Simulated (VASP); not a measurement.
```cif
data_Sn8
_chemical_formula_sum 'Sn8'
_space_group_name_H-M_alt 'Fd-3m :1'
_space_group_IT_number 227
_space_group_name_Hall 'F 4d 2 3 -1d'
_cell_length_a 6.56319
_cell_length_b 6.56319
_cell_length_c 6.56319
_cell_angle_alpha 90.000
_cell_angle_beta 90.000
_cell_angle_gamma 90.000
loop_
_atom_site_label
_atom_site_type_symbol
_atom_site_symmetry_multiplicity
_atom_site_Wyckoff_symbol
_atom_site_fract_x
_atom_site_fract_y
_atom_site_fract_z
_atom_site_occupancy
Sn1 Sn 8 b 0.50000 0.50000 0.50000 1
```
(The calculation used a cell of 2 atoms; values per cell refer to that cell.)

Calculation: PBE GGA with D4 dispersion, VASP's PBE PAW potentials (set 64) (plane waves; VASP). Settings: 520 eV cut-off, 10×10×10 Γ-centred mesh, first-order Methfessel-Paxton smearing of 0.10 eV, potentials Sn_d.

Problem. Give the energy at these volumes per atom, relative to the lowest: 33.19, 34.25, 35.31, 36.37, 37.43 Å³.

Solution. 18.5, 4.4, 0.0, 3.4, 13.4 meV/atom. A third-order Birch-Murnaghan fit gives B0 = 39.6 GPa and B0′ = 5.6.

Measured: bulk modulus 42.8 GPa at 0 K (computed value off by -7.4 %), as given by Daniel Mejia-Rodriguez et al., Physical Review B (2018), arXiv:1807.09216 [0 K value with the zero-point phonon effect removed]; a 6.477 Å at 0 K (computed value off by +1.3 %), as given by Daniel Mejia-Rodriguez et al., Physical Review B (2018), arXiv:1807.09216 [static lattice: zero-point anharmonic expansion removed].

The compound is Sn in the diamond structure, grey tin, stable below 13 °C. It was relaxed first.
